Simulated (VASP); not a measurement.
# Zn2P: electronic free energy of the static lattice less the lowest against volume, fitted and tested on a withheld row

System: Zn2P, 2 Zn and 1 P in the cell, space group P-3m1. From the study “Zn2P with PW91 + D4: from relaxation to properties”.

Method: PW91 with D4; plane waves and PAW (Zn, P); invented cell; PW91 with D4; plane waves and PAW (Zn, P); invented cell (VASP 6.6.1). Settings shared by all rows: PAW datasets (Zn, P), PAW release PBE 64, 6×6×5 k-mesh, ENCUT 400 eV, ISMEAR -1, SIGMA 0.05 eV. The k-sampling is coarse for a metal, so the Fermi level, pressures and the shape of the cell carry errors. With an odd electron count and no spin the cell is a metal by construction. All values are for a static lattice at zero temperature.

Each row is one run; the cell is scaled evenly and the fractional positions agree within 0.0002.

Computed values, one withheld:

```tsv
volume (Å³/atom)	electronic free energy of the static lattice less the lowest (meV/atom)
15.591	19.68
15.923	9.04
16.255	2.61
16.586	0.00
16.918	?
17.25	4.29
17.582	10.49
```

Q: Choose a law, fit it, and give the withheld electronic free energy of the static lattice less the lowest (volume = 16.918 Å³/atom).

**Law.** Energy against volume follows the Birch–Murnaghan form, which is a polynomial in the Eulerian strain: third order, a cubic in t = (V/16.586)^(−2/3) − 1. In symbols, E = c0 + c1 t + c2 t² + c3 t³, with electronic free energy of the static lattice less the lowest in meV/atom.

**Fit.** Least squares on 6 rows gives c0 = -0.0051719, c1 = 68.5357, c2 = 9235.91 and c3 = 5753.3.

```tsv
volume (Å³/atom)	t	computed	fit	computed − fit
15.591	0.042106	19.68	19.684	-0.004
15.923	0.027569	9.04	9.025	0.015
16.255	0.01353	2.61	2.627	-0.017
16.586	0	0.00	-0.005	0.005
17.25	-0.025829	4.29	4.287	0.003
17.582	-0.038132	10.49	10.492	-0.002
```

The slope vanishes at t = -0.003723, so the minimum lies at V = 16.586 × (1 + t)^(−3/2) = 16.68 Å³/atom. There B = V d²E/dV² = (4/9)(1 + t)² (d²E/dt²) / V = 77.7 GPa.

Shape and fractional positions are held, so this modulus can lie above that of a cell free to relax.

**Prediction.** At volume = 16.918 Å³/atom, t = -0.013126, so the law predicts 0.673 meV/atom. The computed value is 0.63 meV/atom, 0.043 below the prediction. The row lies between fitted rows, so this is an interpolation. The miss is 4.4 times the rms residual of the fit, 0.010.

Wall times in the study that this comes from, which may hold more runs than are used here (VASP, SCF, PW91+D4, Zn2P, 3 atoms, k-mesh 6×6×5, cutoff 400 eV): 7 runs, 33 to 54 s each, on 1 MPI rank of AMD EPYC 7R43 (Zen 3), shared host.

[Lines on the potential files, build, host, timing and source positions are cut from VASP's logs without a mark.]

[Logs are printed without paths, hosts, clocks, repeated set-up lines and the standing remarks that a program may print on its own settings, such as how far it seeks lower states.]

[Hosts, paths, dates, database ids (printed as entryN), source tags and the programs' standing remarks are cut or masked in the printed files.]

[A measured line is paired with the nearest computed mode of its activity, which favours agreement.]

[In band tables of VASP the shares of atoms and orbitals are scaled to a sum of 1 inside the atoms' spheres.]
